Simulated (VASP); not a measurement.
# BaTiO3 in VASP: a series of runs

The runs below take BaTiO3 through single point, relaxation of the atoms, with PBEsol, r2SCAN.

Program: VASP 6.6.1. These are calculated values, not measurements. Logs are shortened: lines on timing, memory, paths and dates and some standing lists are left out, and cuts for length are marked.

## 1. The cell of the first run

Symmetry: Pmm2, No. 25, orthorhombic system. The conventional cell has a = 3.936 Å, b = 3.955 Å, c = 4.045 Å, α = 90.00°, β = 90.00°, γ = 90.00°. Ba (site symmetry mm2) has 12 O at 2.77 to 2.89 Å and 8 Ti at 3.41 to 3.48 Å within 3.6 Å. Ti (site symmetry mm2) has 6 O at 1.84 to 2.20 Å within 2.4 Å. O (site symmetry mm2) has 2 Ti at 1.84 to 2.20 Å within 2.4 Å. O (site symmetry mm2) has 2 Ti at 1.98 Å within 2.6 Å. Within 2.6 Å of O (site symmetry mm2) lie 2 Ti at 1.97 Å.

## 2. Single point, PBEsol (strain xx of -0.005, then relaxed in part)

Contents of INCAR:

```
SYSTEM = BaTiO3
PREC     = Accurate       ! precision mode
ENCUT    = 520            ! plane-wave cutoff, eV
EDIFF    = 1E-6           ! SCF threshold, eV
ISMEAR   = 0              ! smearing method
SIGMA    = 0.01           ! smearing width, eV
LREAL    = .False.        ! projectors in reciprocal space
LASPH    = .True.         ! aspherical terms in the spheres
NELM     = 100            ! most SCF steps
ALGO     = Normal         ! electronic algorithm
ISIF     = 2              ! what is computed and relaxed
LWAVE    = .False.        ! write WAVECAR
LCHARG   = .False.        ! write CHGCAR
GGA      = PS             ! functional
NBANDS   = 28             ! bands
```

Contents of KPOINTS:

```
Automatic mesh
0
Gamma
  6 6 4
  0 0 0
```

Contents of POSCAR:

```
BaTiO3
1.0
    3.9356725201      0.0000000000      0.0000000000
    0.0000000000      3.9554497689      0.0000000000
    0.0000000000      0.0000000000      4.0446412393
Ba Ti O
1 1 3
Direct
    0.0000000000      0.0000000000     -0.0019327249
    0.5000000000      0.5000000000      0.4826851516
    0.5000000000      0.5000000000      0.0276823354
    0.5000000000      0.0000000000      0.5166856912
    0.0000000000      0.5000000000      0.5178795466
```

Potentials or basis: VASP PAW PBE potentials, release 64 (Ba_sv, Ti_sv, O).

Launch:

```console
$ cat potpaw_PBE.64/Ba_sv/POTCAR potpaw_PBE.64/Ti_sv/POTCAR potpaw_PBE.64/O/POTCAR > POTCAR
$ mpirun -np 1 vasp_std > vasp.out
```

OUTCAR:

```text
SYSTEM = BaTiO3
   PREC = Accurate
   ENCUT = 520
   EDIFF = 1E-6
   ISMEAR = 0
   LREAL = .False.
   LASPH = .True.
   NELM = 100
   ISIF = 2
   GGA = PS

 ion  position               nearest neighbor table
   1  0.000  0.000  0.998-   4 2.77   4 2.77   5 2.77   5 2.77   3 2.79   3 2.79   3 2.79   3 2.79
                             4 2.88   4 2.88   5 2.89   5 2.89   2 3.41   2 3.41   2 3.41   2 3.41
   2  0.500  0.500  0.483-   3 1.84   5 1.97   5 1.97   4 1.98   4 1.98   3 2.20   1 3.41   1 3.41
                             1 3.41   1 3.41   1 3.48   1 3.48   1 3.48   1 3.48
   3  0.500  0.500  0.028-   2 1.84   2 2.20   1 2.79   1 2.79   1 2.79   1 2.79
   4  0.500  0.000  0.517-   2 1.98   2 1.98   1 2.77   1 2.77   1 2.88   1 2.88
   5  0.000  0.500  0.518-   2 1.97   2 1.97   1 2.77   1 2.77   1 2.89   1 2.89

  LATTYP: Found a simple orthorhombic cell.
 ALAT       =     3.9356725201
 B/A-ratio  =     1.0050251256
 C/A-ratio  =     1.0276874457

  Lattice vectors:

 A1 = (   3.9356725201,   0.0000000000,   0.0000000000)
 A2 = (   0.0000000000,   3.9554497689,   0.0000000000)
 A3 = (   0.0000000000,   0.0000000000,   4.0446412393)

Analysis of symmetry for initial positions (statically):
=====================================================================
 Subroutine PRICEL returns:
 Original cell was already a primitive cell.

 Routine SETGRP: Setting up the symmetry group for a
 simple orthorhombic supercell.

 Subroutine GETGRP returns: Found  4 space group operations
 (whereof  4 operations were pure point group operations)
 out of a pool of  8 trial point group operations.

The static configuration has the point symmetry C_2v.

Analysis of symmetry for dynamics (positions and initial velocities):
=====================================================================
 Subroutine PRICEL returns:
 Original cell was already a primitive cell.

 Routine SETGRP: Setting up the symmetry group for a
 simple orthorhombic supercell.

 Subroutine GETGRP returns: Found  4 space group operations
 (whereof  4 operations were pure point group operations)
 out of a pool of  8 trial point group operations.

The dynamic configuration has the point symmetry C_2v.

 Subroutine INISYM returns: Found  4 space group operations
 (whereof  4 operations are pure point group operations),
 and found     1 'primitive' translations

----------------------------------------------------------------------------------------

                                     Primitive cell

  volume of cell :      62.9644

  direct lattice vectors                    reciprocal lattice vectors
     3.935672520  0.000000000  0.000000000     0.254086181  0.000000000  0.000000000
     0.000000000  3.955449769  0.000000000     0.000000000  0.252815750  0.000000000
     0.000000000  0.000000000  4.044641239     0.000000000  0.000000000  0.247240717

  length of vectors
     3.935672520  3.955449769  4.044641239     0.254086181  0.252815750  0.247240717

  position of ions in fractional coordinates (direct lattice)
     0.000000000  0.000000000  0.998067275
     0.500000000  0.500000000  0.482685152
     0.500000000  0.500000000  0.027682335
     0.500000000  0.000000000  0.516685691
     0.000000000  0.500000000  0.517879547

  ion indices of the primitive-cell ions
   primitive index   ion index
                 1           1
                 2           2
                 3           3
                 4           4
                 5           5

----------------------------------------------------------------------------------------

 KPOINTS: Automatic mesh

Automatic generation of k-mesh.
 Grid dimensions read from file:
 generate k-points for:    6    6    4

 Generating k-lattice:

  Cartesian coordinates                     Fractional coordinates (reciprocal lattice)
     0.042347697  0.000000000  0.000000000     0.166666667  0.000000000  0.000000000
     0.000000000  0.042135958  0.000000000     0.000000000  0.166666667  0.000000000
     0.000000000  0.000000000  0.061810179     0.000000000  0.000000000  0.250000000

  Length of vectors
     0.042347697  0.042135958  0.061810179

  Shift w.r.t. Gamma in fractional coordinates (k-lattice)
     0.000000000  0.000000000  0.000000000

 Subroutine IBZKPT returns following result:
 ===========================================

 Found     48 irreducible k-points:

 Following reciprocal coordinates:
            Coordinates               Weight
  0.000000  0.000000  0.000000      1.000000
  0.166667  0.000000  0.000000      2.000000
  0.333333  0.000000  0.000000      2.000000
  0.500000  0.000000  0.000000      1.000000
  0.000000  0.166667  0.000000      2.000000
  0.166667  0.166667  0.000000      4.000000
[... 16 lines left out ...]
  0.333333  0.166667  0.250000      8.000000
  0.500000  0.166667  0.250000      4.000000
 [... further k-points ...]
   k-points           NKPTS =     48   k-points in BZ     NKDIM =     48   number of bands    NBANDS=     28
   number of dos      NEDOS =    301   number of ions     NIONS =      5
   total plane-waves  NPLWV =  27000
   dimension x,y,z NGX =    30 NGY =   30 NGZ =   30
   dimension x,y,z NGXF=    60 NGYF=   60 NGZF=   60
   ions per type =               1   1   3
   NGX,Y,Z   is equivalent  to a cutoff of  12.67, 12.61, 12.33 a.u.
   NGXF,Y,Z  is equivalent  to a cutoff of  25.34, 25.22, 24.66 a.u.
 SYSTEM =  BaTiO3
   PREC   = accura    normal or accurate (medium, high low for compatibility)
   ISTART =      0    job   : 0-new  1-cont  2-samecut
   ICHARG =      2    charge: 1-file 2-atom 10-const
   ISPIN  =      1    spin polarized calculation?
   LNONCOLLINEAR =      F non collinear calculations
   LSORBIT =      F    spin-orbit coupling
   LASPH  =      T    aspherical Exc in radial PAW
   ENCUT  =  520.0 eV  38.22 Ry    6.18 a.u.   7.32  7.35  7.52*2*pi/ulx,y,z
   NELM   =    100;   NELMIN=  2; NELMDL= -5     # of ELM steps
   EDIFF  = 0.1E-05   stopping-criterion for ELM
   LREAL  =      F    real-space projection
   EDIFFG = 0.1E-04   stopping-criterion for IOM
   NSW    =      0    number of steps for IOM
   IBRION =     -1    ionic relax: 0-MD 1-quasi-New 2-CG
   NFREE  =      0    steps in history (QN), initial steepest desc. (CG)
   ISIF   =      2    stress and relaxation
   ISYM   =      2    0-nonsym 1-usesym 2-fastsym
   POTIM  = 0.5000    time-step for ionic-motion
   TEBEG  =    0.0;   TEEND  =   0.0 temperature during run
   PSTRESS=    0.0 pullay stress
   NELECT =      40.0000    total number of electrons
   NUPDOWN=      -1.0000    fix difference up-down
   EMIN   =  10.00;   EMAX   =-10.00  energy-range for DOS
   EFERMI =   0.00;   METHOD = LEGACY
   ISMEAR =     0;   SIGMA  =   0.01  broadening in eV -4-tet -1-fermi 0-gaus
   EFERMI_NEDOS =   21; number of points for ismear=-14 and -15
   IALGO  =     38    algorithm
   IMIX   =      4    mixing-type and parameters
     AMIX     =   0.40;   BMIX     =  1.00
     AMIX_MAG =   1.60;   BMIX_MAG =  1.00
  volume/ion in A,a.u.               =      12.59        84.98
  Fermi-wavevector in a.u.,A,eV,Ry     =   1.407332  2.659472 26.947471  1.980583
  Thomas-Fermi vector in A             =   2.529602
   LORBIT       =      0    0 simple, 1 ext, 2 COOP (PROOUT), +10 PAW based schemes
   GGA     = PS    functional components
   LHFCALC =     F    Hartree Fock is set to
   AEXX    =    0.0000 exact exchange contribution
   IVDW    =     0    specifies the selected vdW correction
   LEPSILON=     F    determine dielectric tensor
   LRPA    =     F    only Hartree local field effects (RPA)
 non-spin polarized calculation
 Gauss-broadening in eV      SIGMA  =   0.01
  energy-cutoff  :      520.00
  volume of cell :       62.96
 maximum number of plane-waves:      1727
 NGX is ok and might be reduce to    30
   NGX = 15   NGY = 15   NGZ = 15

 number of electron      39.9999991 magnetization

 Free energy of the ion-electron system (eV)
  ---------------------------------------------------
  ext. energy  EPLUGINS =         0.00000000
  ---------------------------------------------------
  free energy    TOTEN  =       -41.98755929 eV

  energy without entropy =      -41.98755929  energy(sigma->0) =      -41.98755929

 E-fermi :   4.1089     XC(G=0): -11.6028

 val. band max:        3.9368805269   @ k =   0.5000   0.5000   0.5000
 cond. band min:       5.7249570380   @ k =   0.0000   0.0000   0.0000
 fundamental gap:      1.7880765111
 Fermi energy:         4.1088636342

 k-point     1 :       0.0000    0.0000    0.0000
  band No.  band energies     occupation
      1     -52.2889      2.00000
      2     -28.6984      2.00000
      3     -28.6293      2.00000
      4     -28.6258      2.00000
      5     -20.9147      2.00000
      6     -13.0209      2.00000
[... 20 lines left out ...]
     27       8.9085      0.00000
     28      11.1750      0.00000

 k-point     2 :       0.1667    0.0000    0.0000
  band No.  band energies     occupation
      1     -52.2885      2.00000
      2     -28.6978      2.00000
      3     -28.6462      2.00000
      4     -28.6251      2.00000
      5     -20.8790      2.00000
      6     -13.0432      2.00000
[... 20 lines left out ...]
     27       9.4556      0.00000
     28      11.8567      0.00000

 k-point     3 :       0.3333    0.0000    0.0000
  band No.  band energies     occupation
      1     -52.2878      2.00000
      2     -28.6964      2.00000
      3     -28.6799      2.00000
      4     -28.6237      2.00000
      5     -20.8058      2.00000
      6     -13.1919      2.00000
[... 20 lines left out ...]
     27      10.6747      0.00000
     28      12.1159      0.00000

 k-point     4 :       0.5000    0.0000    0.0000
  band No.  band energies     occupation
      1     -52.2875      2.00000
      2     -28.6967      2.00000
      3     -28.6956      2.00000
      4     -28.6231      2.00000
      5     -20.7682      2.00000
      6     -13.2913      2.00000
[... 578 lines left out ...]
     27      10.7647      0.00000
     28      12.0823      0.00000

 k-point    23 :       0.3333    0.1667    0.2500
  band No.  band energies     occupation
      1     -52.2871      2.00000
      2     -28.7198      2.00000
      3     -28.6774      2.00000
      4     -28.6383      2.00000
      5     -20.7414      2.00000
      6     -12.8802      2.00000
[... 20 lines left out ...]
     27      11.6701      0.00000
     28      12.2477      0.00000

 k-point    24 :       0.5000    0.1667    0.2500
  band No.  band energies     occupation
      1     -52.2867      2.00000
      2     -28.7189      2.00000
      3     -28.6939      2.00000
      4     -28.6376      2.00000
      5     -20.7124      2.00000
      6     -12.8916      2.00000
[... 20 lines left out ...]
     27      12.1179      0.00000
     28      12.2820      0.00000

 [... further k-points ...]
[... 5 lines left out ...]
  --------------------------------------------------------------------------------------
  -------------------------------------------------------------------------------------
  Total        1.3929988      0.9953017      1.0181686      0.0000000      0.0000000      0.0000000
  in kB       35.4459396     25.3262277     25.9080921      0.0000000      0.0000000      0.0000000
  external PRESSURE =      28.8934198 kB  Pullay stress =       0.0000000 kB

 VOLUME and BASIS-vectors are now :
 -----------------------------------------------------------------------------
  energy-cutoff  :      520.00
  volume of cell :       62.96
      direct lattice vectors                 reciprocal lattice vectors
     3.935672520  0.000000000  0.000000000     0.254086181  0.000000000  0.000000000
     0.000000000  3.955449769  0.000000000     0.000000000  0.252815750  0.000000000
     0.000000000  0.000000000  4.044641239     0.000000000  0.000000000  0.247240717

 POSITION                                       TOTAL-FORCE (eV/Angst)
 -----------------------------------------------------------------------------------
      0.00000      0.00000      4.03682         0.000000      0.000000      0.035374
      1.96784      1.97772      1.95229         0.000000      0.000000      0.051154
      1.96784      1.97772      0.11197         0.000000      0.000000     -0.048825
      1.96784      0.00000      2.08981         0.000000      0.000000     -0.018721
      0.00000      1.97772      2.09464         0.000000      0.000000     -0.018982
 -----------------------------------------------------------------------------------
    total drift:                                0.000000      0.000000      0.000084

  FREE ENERGIE OF THE ION-ELECTRON SYSTEM (eV)
  ---------------------------------------------------
  free  energy   TOTEN  =       -41.9875592861 eV

  energy  without entropy=      -41.9875592861  energy(sigma->0) =      -41.98755929
```

Run time: 84 s. Hardware: 1 thread of Intel Xeon 6975P-C (Granite Rapids), shared host; peak memory 0.22 GiB.

Results:

```yaml
Free_energy: -41.9876 eV
Pressure: 2.9 GPa
Largest_force: 0.051 eV/Å
Band_gap_on_the_k_mesh: 1.79 eV, indirect (least direct gap 2.20 eV)
```

Forces on the atoms (eV/Å):
```
Ba   0.000  0.000  0.035
Ti   0.000  0.000  0.051
O    0.000  0.000 -0.049
O    0.000  0.000 -0.019
O    0.000  0.000 -0.019
```

Stress tensor (GPa, compression positive):
```
3.54 0.00 0.00
0.00 2.53 0.00
0.00 0.00 2.59
```

Caveat: the cell differs from its parent crystal (strain xx of -0.005, then relaxed in part); the PAW data sets were made with another functional, which shifts forces and pressure a little; spin-orbit coupling is left out, which moves the levels of the heavy elements.

(Part 1 of 2 ends here.)
